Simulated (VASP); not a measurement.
# SrCa3 (Fm-3m) in VASP: notebook

SrCa3 is run at these levels: PBEsol+D4; tasks: single point.

Program: VASP 6.6.1. These are calculated values, not measurements. Logs are shortened: lines on timing, memory, paths and dates and some standing lists are left out, and cuts for length are marked.

**1. The cell of the first run**

Symmetry: Fm-3m, No. 225, cubic system. Conventional cell: a = 9.036 Å, b = 9.036 Å, c = 9.036 Å, α = 90.00°, β = 90.00°, γ = 90.00°. Within 5.1 Å of Sr (site symmetry m-3m) lie 14 Ca at 3.91 to 4.52 Å. Ca (site symmetry -43m) has 4 Sr at 3.91 Å and 10 Ca at 3.91 to 4.52 Å within 5.1 Å. Ca (site symmetry m-3m) has 8 Ca at 3.91 Å and 6 Sr at 4.52 Å within 5.1 Å.

**2. Single point, PBEsol+D4**

Input file INCAR:

```
ALGO     = Normal         # electronic algorithm
EDIFF    = 1E-6           # SCF threshold, eV
ENCUT    = 500            # plane-wave cutoff, eV
GGA      = PS             # functional
GGA_COMPAT= False        
ISIF     = 2              # what is computed and relaxed
ISMEAR   = -1             # smearing method
IVDW     = 13             # dispersion correction
LASPH    = True           # aspherical terms in the spheres
LCHARG   = False          # write CHGCAR
LREAL    = False          # projectors in reciprocal space
LWAVE    = False          # write WAVECAR
NBANDS   = 28             # bands
NELM     = 120            # most SCF steps
PREC     = Accurate       # precision mode
SIGMA    = 0.1            # smearing width, eV
```

Input file KPOINTS:

```
k-points
0
Gamma
  5 5 5
```

Input file POSCAR:

```
SrCa3
1.0
    0.0000000000      4.5178760000      4.5178760000
    4.5178760000      0.0000000000      4.5178760000
    4.5178760000      4.5178760000      0.0000000000
Sr Ca
1 3
Direct
    0.0000000000      0.0000000000      0.0000000000
    0.2500000000      0.2500000000      0.2500000000
    0.7500000000      0.7500000000      0.7500000000
    0.5000000000      0.5000000000      0.5000000000
```

Potentials or basis: VASP PAW PBE potentials, release 64 (Sr_sv, Ca_sv).

On the command line:

```bash
cat potpaw_PBE.64/Sr_sv/POTCAR potpaw_PBE.64/Ca_sv/POTCAR > POTCAR
mpirun -np 1 vasp_std > vasp.out
```

OUTCAR:

```text
EDIFF = 1E-6
   ENCUT = 500
   GGA = PS
   ISIF = 2
   ISMEAR = -1
   IVDW = 13
   LASPH = True
   LREAL = False
   NELM = 120
   PREC = Accurate

 ion  position               nearest neighbor table
   1  0.000  0.000  0.000-   3 3.91   3 3.91   3 3.91   2 3.91   2 3.91   2 3.91   3 3.91   2 3.91

   2  0.250  0.250  0.250-   1 3.91   1 3.91   1 3.91   1 3.91
   3  0.750  0.750  0.750-   1 3.91   1 3.91   1 3.91   1 3.91
   4  0.500  0.500  0.500-

  LATTYP: Found a face centered cubic cell.
 ALAT       =     9.0357520000

  Lattice vectors:

 A1 = (   0.0000000000,   4.5178760000,   4.5178760000)
 A2 = (   4.5178760000,   0.0000000000,   4.5178760000)
 A3 = (   4.5178760000,   4.5178760000,   0.0000000000)

Analysis of symmetry for initial positions (statically):
=====================================================================
 Subroutine PRICEL returns:
 Original cell was already a primitive cell.

 Routine SETGRP: Setting up the symmetry group for a
 face centered cubic supercell.

 Subroutine GETGRP returns: Found 48 space group operations
 (whereof 48 operations were pure point group operations)
 out of a pool of 48 trial point group operations.

The static configuration has the point symmetry O_h .

Analysis of symmetry for dynamics (positions and initial velocities):
=====================================================================
 Subroutine PRICEL returns:
 Original cell was already a primitive cell.

 Routine SETGRP: Setting up the symmetry group for a
 face centered cubic supercell.

 Subroutine GETGRP returns: Found 48 space group operations
 (whereof 48 operations were pure point group operations)
 out of a pool of 48 trial point group operations.

The dynamic configuration has the point symmetry O_h .

 Subroutine INISYM returns: Found 48 space group operations
 (whereof 48 operations are pure point group operations),
 and found     1 'primitive' translations

----------------------------------------------------------------------------------------

                                     Primitive cell

  volume of cell :     184.4306

  direct lattice vectors                    reciprocal lattice vectors
     0.000000000  4.517876000  4.517876000    -0.110671475  0.110671475  0.110671475
     4.517876000  0.000000000  4.517876000     0.110671475 -0.110671475  0.110671475
     4.517876000  4.517876000  0.000000000     0.110671475  0.110671475 -0.110671475

  length of vectors
     6.389241512  6.389241512  6.389241512     0.191688617  0.191688617  0.191688617

  position of ions in fractional coordinates (direct lattice)
     0.000000000  0.000000000  0.000000000
     0.250000000  0.250000000  0.250000000
     0.750000000  0.750000000  0.750000000
     0.500000000  0.500000000  0.500000000

  ion indices of the primitive-cell ions
   primitive index   ion index
                 1           1
                 2           2
                 3           3
                 4           4

----------------------------------------------------------------------------------------

 KPOINTS: k-points

Automatic generation of k-mesh.
 Grid dimensions read from file:
 generate k-points for:    5    5    5

 Generating k-lattice:

  Cartesian coordinates                     Fractional coordinates (reciprocal lattice)
    -0.022134295  0.022134295  0.022134295     0.200000000  0.000000000  0.000000000
     0.022134295 -0.022134295  0.022134295     0.000000000  0.200000000  0.000000000
     0.022134295  0.022134295 -0.022134295     0.000000000  0.000000000  0.200000000

  Length of vectors
     0.038337723  0.038337723  0.038337723

  Shift w.r.t. Gamma in fractional coordinates (k-lattice)
     0.000000000  0.000000000  0.000000000

 Subroutine IBZKPT returns following result:
 ===========================================

 Found     10 irreducible k-points:

 Following reciprocal coordinates:
            Coordinates               Weight
  0.000000  0.000000  0.000000      1.000000
  0.200000  0.000000  0.000000      8.000000
  0.400000  0.000000  0.000000      8.000000
  0.200000  0.200000  0.000000      6.000000
  0.400000  0.200000  0.000000     24.000000
 -0.400000  0.200000  0.000000     24.000000
 -0.200000  0.200000  0.000000     12.000000
  0.400000  0.400000  0.000000      6.000000
 -0.400000  0.400000  0.000000     12.000000
 -0.400000  0.400000  0.200000     24.000000
   k-points           NKPTS =     10   k-points in BZ     NKDIM =     10   number of bands    NBANDS=     28
   number of dos      NEDOS =    301   number of ions     NIONS =      4
   total plane-waves  NPLWV = 110592
   dimension x,y,z NGX =    48 NGY =   48 NGZ =   48
   dimension x,y,z NGXF=    96 NGYF=   96 NGZF=   96
   ions per type =               1   3
   NGX,Y,Z   is equivalent  to a cutoff of  12.49, 12.49, 12.49 a.u.
   NGXF,Y,Z  is equivalent  to a cutoff of  24.98, 24.98, 24.98 a.u.
 SYSTEM =  unknown system
   PREC   = accura    normal or accurate (medium, high low for compatibility)
   ISTART =      0    job   : 0-new  1-cont  2-samecut
   ICHARG =      2    charge: 1-file 2-atom 10-const
   ISPIN  =      1    spin polarized calculation?
   LNONCOLLINEAR =      F non collinear calculations
   LSORBIT =      F    spin-orbit coupling
   LASPH  =      T    aspherical Exc in radial PAW
   ENCUT  =  500.0 eV  36.75 Ry    6.06 a.u.  11.65 11.65 11.65*2*pi/ulx,y,z
   NELM   =    120;   NELMIN=  2; NELMDL= -5     # of ELM steps
   EDIFF  = 0.1E-05   stopping-criterion for ELM
   LREAL  =      F    real-space projection
   EDIFFG = 0.1E-04   stopping-criterion for IOM
   NSW    =      0    number of steps for IOM
   IBRION =     -1    ionic relax: 0-MD 1-quasi-New 2-CG
   NFREE  =      0    steps in history (QN), initial steepest desc. (CG)
   ISIF   =      2    stress and relaxation
   ISYM   =      2    0-nonsym 1-usesym 2-fastsym
   POTIM  = 0.5000    time-step for ionic-motion
   TEBEG  =    0.0;   TEEND  =   0.0 temperature during run
   PSTRESS=    0.0 pullay stress
   NELECT =      40.0000    total number of electrons
   NUPDOWN=      -1.0000    fix difference up-down
   EMIN   =  10.00;   EMAX   =-10.00  energy-range for DOS
   EFERMI =   0.00;   METHOD = LEGACY
   ISMEAR =    -1;   SIGMA  =   0.10  broadening in eV -4-tet -1-fermi 0-gaus
   EFERMI_NEDOS =   21; number of points for ismear=-14 and -15
   IALGO  =     38    algorithm
   IMIX   =      4    mixing-type and parameters
     AMIX     =   0.40;   BMIX     =  1.00
     AMIX_MAG =   1.60;   BMIX_MAG =  1.00
  volume/ion in A,a.u.               =      46.11       311.15
  Fermi-wavevector in a.u.,A,eV,Ry     =   0.983597  1.858729 13.163134  0.967463
  Thomas-Fermi vector in A             =   2.114767
   LORBIT       =      0    0 simple, 1 ext, 2 COOP (PROOUT), +10 PAW based schemes
   GGA     = PS    functional components
   LHFCALC =     F    Hartree Fock is set to
   AEXX    =    0.0000 exact exchange contribution
   IVDW    =    13    specifies the selected vdW correction
   LEPSILON=     F    determine dielectric tensor
   LRPA    =     F    only Hartree local field effects (RPA)
 non-spin polarized calculation
  energy-cutoff  :      500.00
  volume of cell :      184.43
 maximum number of plane-waves:      4701
   NGX = 23   NGY = 23   NGZ = 23

 number of electron      39.9999999 magnetization

 Free energy of the ion-electron system (eV)
  ---------------------------------------------------
  ext. energy  EPLUGINS =         0.00000000
  ---------------------------------------------------
  free energy    TOTEN  =        -8.20189845 eV

  energy without entropy =       -7.99618115  energy(sigma->0) =       -8.09903980

 E-fermi :   1.7100     XC(G=0):  -7.6505

 val. band max:        1.5103610207   @ k =  -0.4000   0.2000   0.0000
 cond. band min:       1.7115491298   @ k =  -0.2000   0.2000   0.0000
 fundamental gap:      0.2011881092
 Fermi energy:         1.7100246144

 k-point     1 :       0.0000    0.0000    0.0000
  band No.  band energies     occupation
      1     -40.3080      2.00000
      2     -40.3051      2.00000
      3     -40.2717      2.00000
      4     -34.5141      2.00000
      5     -21.3746      2.00000
      6     -21.3746      2.00000
[... 20 lines left out ...]
     27       3.9747      0.00000
     28       3.9747      0.00000

 k-point     2 :       0.2000    0.0000    0.0000
  band No.  band energies     occupation
      1     -40.3075      2.00000
      2     -40.3053      2.00000
      3     -40.2720      2.00000
      4     -34.5141      2.00000
      5     -21.3804      2.00000
      6     -21.3790      2.00000
[... 20 lines left out ...]
     27       3.8110      0.00000
     28       4.1279      0.00000

 k-point     3 :       0.4000    0.0000    0.0000
  band No.  band energies     occupation
      1     -40.3066      2.00000
      2     -40.3057      2.00000
      3     -40.2725      2.00000
      4     -34.5142      2.00000
      5     -21.3830      2.00000
      6     -21.3830      2.00000
[... 20 lines left out ...]
     27       3.3156      0.00000
     28       3.3156      0.00000

 k-point     4 :       0.2000    0.2000    0.0000
  band No.  band energies     occupation
      1     -40.3074      2.00000
      2     -40.3053      2.00000
      3     -40.2721      2.00000
      4     -34.5141      2.00000
      5     -21.3843      2.00000
      6     -21.3843      2.00000
[... 20 lines left out ...]
     27       3.8783      0.00000
     28       4.1222      0.00000

 k-point     5 :       0.4000    0.2000    0.0000
  band No.  band energies     occupation
      1     -40.3067      2.00000
      2     -40.3056      2.00000
      3     -40.2725      2.00000
      4     -34.5142      2.00000
      5     -21.3880      2.00000
      6     -21.3865      2.00000
[... 20 lines left out ...]
     27       3.5741      0.00000
     28       3.6001      0.00000

 k-point     6 :      -0.4000    0.2000    0.0000
  band No.  band energies     occupation
      1     -40.3062      2.00000
      2     -40.3059      2.00000
      3     -40.2727      2.00000
      4     -34.5142      2.00000
      5     -21.3866      2.00000
      6     -21.3854      2.00000
[... 20 lines left out ...]
     27       3.1700      0.00000
     28       3.2253      0.00000

 k-point     7 :      -0.2000    0.2000    0.0000
  band No.  band energies     occupation
      1     -40.3069      2.00000
      2     -40.3055      2.00000
      3     -40.2724      2.00000
      4     -34.5142      2.00000
      5     -21.3839      2.00000
      6     -21.3819      2.00000
[... 20 lines left out ...]
     27       3.5976      0.00000
     28       3.8756      0.00000

 k-point     8 :       0.4000    0.4000    0.0000
  band No.  band energies     occupation
      1     -40.3064      2.00000
      2     -40.3056      2.00000
      3     -40.2728      2.00000
      4     -34.5142      2.00000
      5     -21.3929      2.00000
      6     -21.3929      2.00000
[... 20 lines left out ...]
     27       3.7821      0.00000
     28       3.7831      0.00000

 k-point     9 :      -0.4000    0.4000    0.0000
  band No.  band energies     occupation
      1     -40.3061      2.00000
      2     -40.3058      2.00000
      3     -40.2729      2.00000
      4     -34.5142      2.00000
      5     -21.3922      2.00000
      6     -21.3910      2.00000
[... 20 lines left out ...]
     27       3.5224      0.00000
     28       3.5406      0.00000

 k-point    10 :      -0.4000    0.4000    0.2000
  band No.  band energies     occupation
      1     -40.3062      2.00000
      2     -40.3058      2.00000
      3     -40.2728      2.00000
      4     -34.5142      2.00000
      5     -21.3925      2.00000
      6     -21.3835      2.00000
[... 20 lines left out ...]
     27       3.4148      0.00000
     28       3.5699      0.00000

------------------------ aborting loop because EDIFF is reached ----------------------------------------

  DFT-D4 for vdW energy calculation

  Edisp (eV):   -0.36666

  FORCE on cell =-STRESS in cart. coord.  units (eV):
  Direction    XX          YY          ZZ          XY          YZ          ZX
  --------------------------------------------------------------------------------------
  -------------------------------------------------------------------------------------
  Total      -1.49523    -1.49523    -1.49523    -0.00000     0.00000     0.00000
  in kB     -12.98931   -12.98931   -12.98931    -0.00000     0.00000     0.00000
  external pressure =      -12.99 kB  Pullay stress =        0.00 kB

 VOLUME and BASIS-vectors are now :
 -----------------------------------------------------------------------------
  energy-cutoff  :      500.00
  volume of cell :      184.43
      direct lattice vectors                 reciprocal lattice vectors
     0.000000000  4.517876000  4.517876000    -0.110671475  0.110671475  0.110671475
     4.517876000  0.000000000  4.517876000     0.110671475 -0.110671475  0.110671475
     4.517876000  4.517876000  0.000000000     0.110671475  0.110671475 -0.110671475

 POSITION                                       TOTAL-FORCE (eV/Angst)
 -----------------------------------------------------------------------------------
      0.00000      0.00000      0.00000        -0.000000     -0.000000     -0.000000
      2.25894      2.25894      2.25894         0.000000      0.000000     -0.000000
      6.77681      6.77681      6.77681         0.000000      0.000000      0.000000
      4.51788      4.51788      4.51788        -0.000000     -0.000000     -0.000000
 -----------------------------------------------------------------------------------
    total drift:                               -0.000000     -0.000000     -0.000000

  FREE ENERGIE OF THE ION-ELECTRON SYSTEM (eV)
  ---------------------------------------------------
  free  energy   TOTEN  =        -8.5685628971 eV

  energy  without entropy=       -8.3628456036  energy(sigma->0) =       -8.46570425
```

It took 1.8 min on 1 thread of Intel Xeon (Emerald Rapids), shared host; peak memory 0.32 GiB.

Results:

| Item | Value |
| --- | --- |
| Free energy | -8.5686 eV |
| Pressure | -1.3 GPa |
| Band gap on the k mesh | zero (bands 20 and 21 overlap by 0.21 eV) |
| Dispersion energy per atom | -0.092 eV |

Levels at points of the mesh, in eV from the Fermi level:
```tsv
k point	band 17	band 18	band 19	band 20	band 21	band 22
(0.00, 0.00, 0.00)	-3.89	0.05	0.05	0.24	0.24	0.24
```

Caveat: the PAW data sets were made with another functional, which shifts forces and pressure a little.

[end of part 1 of 2]

The gap in the log of VASP goes by the Fermi energy; the results here count the filled bands.